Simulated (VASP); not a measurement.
# Al3Ga (Pm-3m) in VASP: further runs

The runs below take Al3Ga through single point, with r2SCAN.

Everything below comes from runs of VASP 6.6.1. Logs are shortened: lines on timing, memory, paths and dates and some standing lists are left out, and cuts for length are marked.

## 1. The cell of the first run

Symmetry: Pm-3m, No. 221, cubic system. Conventional cell: a = 3.921 Å, b = 3.921 Å, c = 3.921 Å, α = 90.00°, β = 90.00°, γ = 90.00°. Within 3.7 Å of Al (site symmetry 4/mmm) lie 8 Al at 2.77 Å and 4 Ga at 2.77 Å. Ga (site symmetry m-3m) has 12 Al at 2.77 Å within 3.7 Å.

## 2. Single point, r2SCAN

File POSCAR:

```
Al3Ga
1.0
    3.9210794393      0.0000000000      0.0000000000
    0.0000000000      3.9210794393      0.0000000000
    0.0000000000      0.0000000000      3.9210794393
Al Ga
3 1
Direct
    0.5000000000      0.5000000000      0.0000000000
    0.0000000000      0.5000000000      0.5000000000
    0.5000000000      0.0000000000      0.5000000000
    0.0000000000      0.0000000000      0.0000000000
```

File INCAR.step1:

```
  ALGO = Normal
  EDIFF = 1E-4
  ENCUT = 520
  GGA = PE
  ISMEAR = -1
  LASPH = True
  LCHARG = False
  LREAL = False
  LWAVE = True
  NBANDS = 19
  NELM = 80
  PREC = Accurate
  SIGMA = 0.1
```

File INCAR.step2:

```
  ALGO = Normal
  EDIFF = 1E-7
  ENCUT = 520
  ISIF = 2
  ISMEAR = -1
  ISTART = 1
  LASPH = True
  LCHARG = True
  LELF = True
  LMIXTAU = True
  LREAL = False
  LVHAR = True
  LWAVE = False
  METAGGA = R2SCAN
  NBANDS = 19
  NELM = 80
  PREC = Accurate
  SIGMA = 0.1
```

File KPOINTS:

```
k-points
0
Gamma
  6 6 6
```

Potentials or basis: VASP PAW PBE potentials, release 64 (Al, Ga_d).

The run is started by

```sh
$ cat potpaw_PBE.64/Al/POTCAR potpaw_PBE.64/Ga_d/POTCAR > POTCAR
$ cp INCAR.step1 INCAR
$ mpirun -np 1 vasp_std > vasp.out
$ cp INCAR.step2 INCAR
$ mpirun -np 1 vasp_std > vasp.out
```

OUTCAR:

```text
EDIFF = 1E-7
   ENCUT = 520
   ISIF = 2
   ISMEAR = -1
   ISTART = 1
   LASPH = True
   LREAL = False
   METAGGA = R2SCAN
   NELM = 80
   PREC = Accurate

 ion  position               nearest neighbor table
   1  0.500  0.500  0.000-   2 2.77   3 2.77   4 2.77   2 2.77   3 2.77   3 2.77   4 2.77   3 2.77
                             2 2.77   4 2.77   2 2.77   4 2.77
   2  0.000  0.500  0.500-   1 2.77   3 2.77   4 2.77   1 2.77   4 2.77   3 2.77   4 2.77   4 2.77
                             1 2.77   3 2.77   1 2.77   3 2.77
   3  0.500  0.000  0.500-   1 2.77   2 2.77   4 2.77   1 2.77   4 2.77   1 2.77   2 2.77   1 2.77
                             2 2.77   4 2.77   4 2.77   2 2.77
   4  0.000  0.000  0.000-   1 2.77   2 2.77   3 2.77   2 2.77   3 2.77   1 2.77   2 2.77   2 2.77
                             1 2.77   3 2.77   3 2.77   1 2.77

  LATTYP: Found a simple cubic cell.
 ALAT       =     3.9210794393

  Lattice vectors:

 A1 = (   3.9210794393,   0.0000000000,   0.0000000000)
 A2 = (   0.0000000000,   3.9210794393,   0.0000000000)
 A3 = (   0.0000000000,   0.0000000000,   3.9210794393)

Analysis of symmetry for initial positions (statically):
=====================================================================
 Subroutine PRICEL returns:
 Original cell was already a primitive cell.

 Routine SETGRP: Setting up the symmetry group for a
 simple cubic supercell.

 Subroutine GETGRP returns: Found 48 space group operations
 (whereof 48 operations were pure point group operations)
 out of a pool of 48 trial point group operations.

The static configuration has the point symmetry O_h .

Analysis of symmetry for dynamics (positions and initial velocities):
=====================================================================
 Subroutine PRICEL returns:
 Original cell was already a primitive cell.

 Routine SETGRP: Setting up the symmetry group for a
 simple cubic supercell.

 Subroutine GETGRP returns: Found 48 space group operations
 (whereof 48 operations were pure point group operations)
 out of a pool of 48 trial point group operations.

The dynamic configuration has the point symmetry O_h .

 Subroutine INISYM returns: Found 48 space group operations
 (whereof 48 operations are pure point group operations),
 and found     1 'primitive' translations
[... 89 lines left out ...]
   LNONCOLLINEAR =      F non collinear calculations
   LSORBIT =      F    spin-orbit coupling
   LASPH  =      T    aspherical Exc in radial PAW
   ENCUT  =  520.0 eV  38.22 Ry    6.18 a.u.   7.29  7.29  7.29*2*pi/ulx,y,z
   NELM   =     80;   NELMIN=  2; NELMDL=  0     # of ELM steps
   EDIFF  = 0.1E-06   stopping-criterion for ELM
   LREAL  =      F    real-space projection
   EDIFFG = 0.1E-05   stopping-criterion for IOM
   NSW    =      0    number of steps for IOM
   IBRION =     -1    ionic relax: 0-MD 1-quasi-New 2-CG
   NFREE  =      0    steps in history (QN), initial steepest desc. (CG)
   ISIF   =      2    stress and relaxation
   ISYM   =      2    0-nonsym 1-usesym 2-fastsym
   POTIM  = 0.5000    time-step for ionic-motion
   TEBEG  =    0.0;   TEEND  =   0.0 temperature during run
   PSTRESS=    0.0 pullay stress
   NELECT =      22.0000    total number of electrons
   NUPDOWN=      -1.0000    fix difference up-down
   EMIN   =  10.00;   EMAX   =-10.00  energy-range for DOS
   EFERMI =   0.00;   METHOD = LEGACY
   ISMEAR =    -1;   SIGMA  =   0.10  broadening in eV -4-tet -1-fermi 0-gaus
   EFERMI_NEDOS =   21; number of points for ismear=-14 and -15
   IALGO  =     38    algorithm
   IMIX   =      4    mixing-type and parameters
     AMIX     =   0.40;   BMIX     =  1.00
     AMIX_MAG =   1.60;   BMIX_MAG =  1.00
  volume/ion in A,a.u.               =      15.07       101.71
  Fermi-wavevector in a.u.,A,eV,Ry     =   1.169886  2.210763 18.621375  1.368632
  Thomas-Fermi vector in A             =   2.306352
   LORBIT       =      0    0 simple, 1 ext, 2 COOP (PROOUT), +10 PAW based schemes
   METAGGA = R2SCAN    functional components
   LHFCALC =     F    Hartree Fock is set to
   AEXX    =    0.0000 exact exchange contribution
   IVDW    =     0    specifies the selected vdW correction
   LEPSILON=     F    determine dielectric tensor
   LRPA    =     F    only Hartree local field effects (RPA)
 non-spin polarized calculation
  energy-cutoff  :      520.00
  volume of cell :       60.29
 maximum number of plane-waves:      1647
 NGX is ok and might be reduce to    30
   NGX = 15   NGY = 15   NGZ = 15

 number of electron      21.9999989 magnetization

 Free energy of the ion-electron system (eV)
  ---------------------------------------------------
  ext. energy  EPLUGINS =         0.00000000
  ---------------------------------------------------
  free energy    TOTEN  =       -31.46642234 eV

  energy without entropy =      -31.42425887  energy(sigma->0) =      -31.44534061

 E-fermi :   8.6762     XC(G=0): -11.8404

 val. band max:        8.6218683667   @ k =   0.5000   0.3333   0.0000
 cond. band min:       8.7638925043   @ k =   0.3333   0.3333   0.1667
 fundamental gap:      0.1420241376
 Fermi energy:         8.6761777955

 k-point     1 :       0.0000    0.0000    0.0000
  band No.  band energies     occupation
      1      -6.8587      2.00000
      2      -6.8587      2.00000
      3      -6.8236      2.00000
      4      -6.8236      2.00000
      5      -6.8236      2.00000
      6      -4.1384      2.00000
[... 417 lines left out ...]
      6       2.4587      2.00000
[... 11 lines left out ...]
     18      21.6460      0.00000
     19      21.6480      0.00000

------------------------ aborting loop because EDIFF is reached ----------------------------------------

  FORCE on cell =-STRESS in cart. coord.  units (eV):
  Direction    XX          YY          ZZ          XY          YZ          ZX
  --------------------------------------------------------------------------------------
  -------------------------------------------------------------------------------------
  Total        2.4663390      2.4663390      2.4663390      0.0000000     -0.0000000      0.0000000
  in kB       65.5460363     65.5460363     65.5460363      0.0000000     -0.0000000      0.0000000
  external PRESSURE =      65.5460363 kB  Pullay stress =       0.0000000 kB

 VOLUME and BASIS-vectors are now :
 -----------------------------------------------------------------------------
  energy-cutoff  :      520.00
  volume of cell :       60.29
      direct lattice vectors                 reciprocal lattice vectors
     3.921079439  0.000000000  0.000000000     0.255031813  0.000000000  0.000000000
     0.000000000  3.921079439  0.000000000     0.000000000  0.255031813  0.000000000
     0.000000000  0.000000000  3.921079439     0.000000000  0.000000000  0.255031813

 POSITION                                       TOTAL-FORCE (eV/Angst)
 -----------------------------------------------------------------------------------
      1.96054      1.96054      0.00000         0.000000      0.000000      0.000000
      0.00000      1.96054      1.96054         0.000000      0.000000      0.000000
      1.96054      0.00000      1.96054         0.000000      0.000000      0.000000
      0.00000      0.00000      0.00000         0.000000      0.000000      0.000000
 -----------------------------------------------------------------------------------
    total drift:                                0.000000     -0.000000     -0.000000

  FREE ENERGIE OF THE ION-ELECTRON SYSTEM (eV)
  ---------------------------------------------------
  free  energy   TOTEN  =       -31.4664223380 eV

  energy  without entropy=      -31.4242588724  energy(sigma->0) =      -31.44534061
```

OUTCAR.step1:

```text
EDIFF = 1E-4
   ENCUT = 520
   GGA = PE
   ISMEAR = -1
   LASPH = True
   LREAL = False
[... 664 lines left out ...]
      0.00000      1.96054      1.96054         0.000000      0.000000      0.000000
      1.96054      0.00000      1.96054         0.000000      0.000000      0.000000
      0.00000      0.00000      0.00000         0.000000      0.000000      0.000000
 -----------------------------------------------------------------------------------
    total drift:                                0.000000     -0.000000      0.000000

  FREE ENERGIE OF THE ION-ELECTRON SYSTEM (eV)
  ---------------------------------------------------
  free  energy   TOTEN  =       -13.9234452989 eV

  energy  without entropy=      -13.8835823935  energy(sigma->0) =      -13.90351385
```

Wall time 2.3 min (1 thread of Intel Xeon 8259CL, shared host); peak memory 0.18 GiB.

Results:

```
Free energy            : -31.4664 eV
Pressure               : 6.6 GPa
Band gap on the k mesh : zero (bands 11 and 12 overlap by 5.63 eV)
```

Caveat: the cell stands under pressure; the PAW data sets were made with another functional, which shifts forces and pressure a little.

## 3. Single point, r2SCAN

This run uses another cell than the first one, of 15.39 Å³/atom.

File POSCAR:

```
Al3Ga
1.0
    3.9486935846      0.0000000000      0.0000000000
    0.0000000000      3.9486935846      0.0000000000
    0.0000000000      0.0000000000      3.9486935846
Al Ga
3 1
Direct
    0.5000000000      0.5000000000      0.0000000000
    0.0000000000      0.5000000000      0.5000000000
    0.5000000000      0.0000000000      0.5000000000
    0.0000000000      0.0000000000      0.0000000000
```

File INCAR.step1:

```
SYSTEM = Al3Ga
ALGO = Normal ; EDIFF = 1E-4
ENCUT = 520 ; GGA = PE
ISMEAR = -1 ; LASPH = .True.
LCHARG = .False. ; LREAL = .False.
LWAVE = .True. ; NBANDS = 19
NELM = 100 ; PREC = Accurate
SIGMA = 0.1
```

File INCAR.step2:

```
SYSTEM = Al3Ga
ALGO = Normal ; EDIFF = 1E-6
ENCUT = 520 ; ISIF = 2
ISMEAR = -1 ; ISTART = 1
LASPH = .True. ; LCHARG = .False.
LMIXTAU = .True. ; LREAL = .False.
LWAVE = .False. ; METAGGA = R2SCAN
NBANDS = 19 ; NELM = 100
PREC = Accurate ; SIGMA = 0.1
```

File KPOINTS:

```
k-points
0
Gamma
  6 6 6
  0 0 0
```

Potentials or basis: VASP PAW PBE potentials, release 64 (Al, Ga_d).

The run is started by

```sh
$ cat potpaw_PBE.64/Al/POTCAR potpaw_PBE.64/Ga_d/POTCAR > POTCAR
$ cp INCAR.step1 INCAR
$ mpirun -np 1 vasp_std > vasp.out
$ cp INCAR.step2 INCAR
$ mpirun -np 1 vasp_std > vasp.out
```

OUTCAR:

```text
SYSTEM = Al3Ga
   EDIFF = 1E-6
   ENCUT = 520
   ISIF = 2
   ISMEAR = -1
   ISTART = 1
   LASPH = .True.
   LREAL = .False.
   METAGGA = R2SCAN
   NELM = 100
   PREC = Accurate

 ion  position               nearest neighbor table
   1  0.500  0.500  0.000-   2 2.79   3 2.79   4 2.79   2 2.79   3 2.79   3 2.79   4 2.79   3 2.79
                             2 2.79   4 2.79   2 2.79   4 2.79
   2  0.000  0.500  0.500-   1 2.79   3 2.79   4 2.79   1 2.79   4 2.79   3 2.79   4 2.79   4 2.79
                             1 2.79   3 2.79   1 2.79   3 2.79
   3  0.500  0.000  0.500-   1 2.79   2 2.79   4 2.79   1 2.79   4 2.79   1 2.79   2 2.79   1 2.79
[... 638 lines left out ...]
  -------------------------------------------------------------------------------------
  Total        1.6493387      1.6493387      1.6493387     -0.0000000     -0.0000000     -0.0000000
  in kB       42.9200398     42.9200398     42.9200398     -0.0000000     -0.0000000     -0.0000000
  external PRESSURE =      42.9200398 kB  Pullay stress =       0.0000000 kB

 VOLUME and BASIS-vectors are now :
 -----------------------------------------------------------------------------
  energy-cutoff  :      520.00
  volume of cell :       61.57
      direct lattice vectors                 reciprocal lattice vectors
     3.948693585  0.000000000  0.000000000     0.253248316  0.000000000  0.000000000
     0.000000000  3.948693585  0.000000000     0.000000000  0.253248316  0.000000000
     0.000000000  0.000000000  3.948693585     0.000000000  0.000000000  0.253248316

 POSITION                                       TOTAL-FORCE (eV/Angst)
 -----------------------------------------------------------------------------------
      1.97435      1.97435      0.00000         0.000000      0.000000      0.000000
      0.00000      1.97435      1.97435         0.000000      0.000000      0.000000
      1.97435      0.00000      1.97435         0.000000      0.000000      0.000000
      0.00000      0.00000      0.00000         0.000000      0.000000      0.000000
 -----------------------------------------------------------------------------------
    total drift:                                0.000000     -0.000000     -0.000000

  FREE ENERGIE OF THE ION-ELECTRON SYSTEM (eV)
  ---------------------------------------------------
  free  energy   TOTEN  =       -31.5093786943 eV

  energy  without entropy=      -31.4681959557  energy(sigma->0) =      -31.48878732
```

Wall time 1.9 min (1 thread of Intel Xeon 8259CL, shared host); peak memory 0.18 GiB.

Results:

- Free energy: -31.5094 eV
- Pressure: 4.3 GPa
- Band gap on the k mesh: zero (bands 11 and 12 overlap by 5.57 eV)

Caveat: the cell stands under pressure; the PAW data sets were made with another functional, which shifts forces and pressure a little.

## 4. Single point, r2SCAN

This run uses another cell than the first one, of 15.71 Å³/atom.

File POSCAR:

```
Al3Ga
1.0
    3.9759268147      0.0000000000      0.0000000000
    0.0000000000      3.9759268147      0.0000000000
    0.0000000000      0.0000000000      3.9759268147
Al Ga
3 1
Direct
    0.5000000000      0.5000000000      0.0000000000
    0.0000000000      0.5000000000      0.5000000000
    0.5000000000      0.0000000000      0.5000000000
    0.0000000000      0.0000000000      0.0000000000
```

File INCAR.step1:

```
SYSTEM = Al3Ga
  PREC = Accurate
  ENCUT = 520
  ISMEAR = -1
  SIGMA = 0.1
  LREAL = .False.
  LASPH = .True.
  NELM = 80
  NBANDS = 19
  GGA = PE
  ALGO = Normal
  EDIFF = 1E-4
  LWAVE = .True.
  LCHARG = .False.
```

File INCAR.step2:

```
SYSTEM = Al3Ga
  PREC = Accurate
  ENCUT = 520
  EDIFF = 1E-7
  ISMEAR = -1
  SIGMA = 0.1
  LREAL = .False.
  LASPH = .True.
  NELM = 80
  ALGO = Normal
  ISIF = 2
  LWAVE = .False.
  LCHARG = .False.
  METAGGA = R2SCAN
  LMIXTAU = .True.
  NBANDS = 19
  ISTART = 1
```

File KPOINTS:

```
regular mesh
0
Gamma
  6 6 6
  0 0 0
```

The run is started by

```sh
$ cat potpaw_PBE.64/Al/POTCAR potpaw_PBE.64/Ga_d/POTCAR > POTCAR
$ cp INCAR.step1 INCAR
$ mpirun -np 1 vasp_std > vasp.out
$ cp INCAR.step2 INCAR
$ mpirun -np 1 vasp_std > vasp.out
```

Run time: 2.3 min. Hardware: 1 thread of Intel Xeon 8259CL, shared host; peak memory 0.18 GiB.

It converged, with:

```yaml
Free_energy: -31.5352 eV
Pressure: 2.3 GPa
Band_gap_on_the_k_mesh: zero (bands 11 and 12 overlap by 5.56 eV)
```

Levels at points of the mesh, in eV from the Fermi level:
| k point | band 9 | band 10 | band 11 | band 12 | band 13 | band 14 |
| --- | --- | --- | --- | --- | --- | --- |
| (0.00, 0.00, 0.00) | -3.32 | -2.60 | -1.09 | -1.09 | 6.06 | 6.06 |
| (0.50, 0.00, 0.00) | -1.12 | -0.65 | -0.65 | -0.06 | 0.65 | 0.72 |
| (0.50, 0.50, 0.00) | -7.08 | 1.05 | 1.30 | 1.86 | 1.86 | 2.72 |
| (0.50, 0.50, 0.50) | -5.22 | -5.16 | -4.26 | -4.26 | -4.26 | 12.36 |

Caveat: the PAW data sets were made with another functional, which shifts forces and pressure a little.

## 5. The runs side by side

| cell | gap on the mesh (eV) | pressure (GPa) |
| --- | --- | --- |
| a = 3.921 Å, 4 atoms | none | 6.6 |
| a = 3.949 Å, 4 atoms | none | 4.3 |
| a = 3.976 Å, 4 atoms | none | 2.3 |

Alike in all rows: task single point; level r2SCAN; potentials or basis VASP PAW PBE potentials, release 64 (Al, Ga_d); no spin polarisation; k mesh 6 × 6 × 6; cutoff (eV) 520; smearing fermi-dirac 0.1 eV.

Caveats: the PAW data sets were made with another functional, which shifts forces and pressure a little; the cell stands under pressure (at least some runs).

Absolute energies hang on the potentials; compare differences alone.
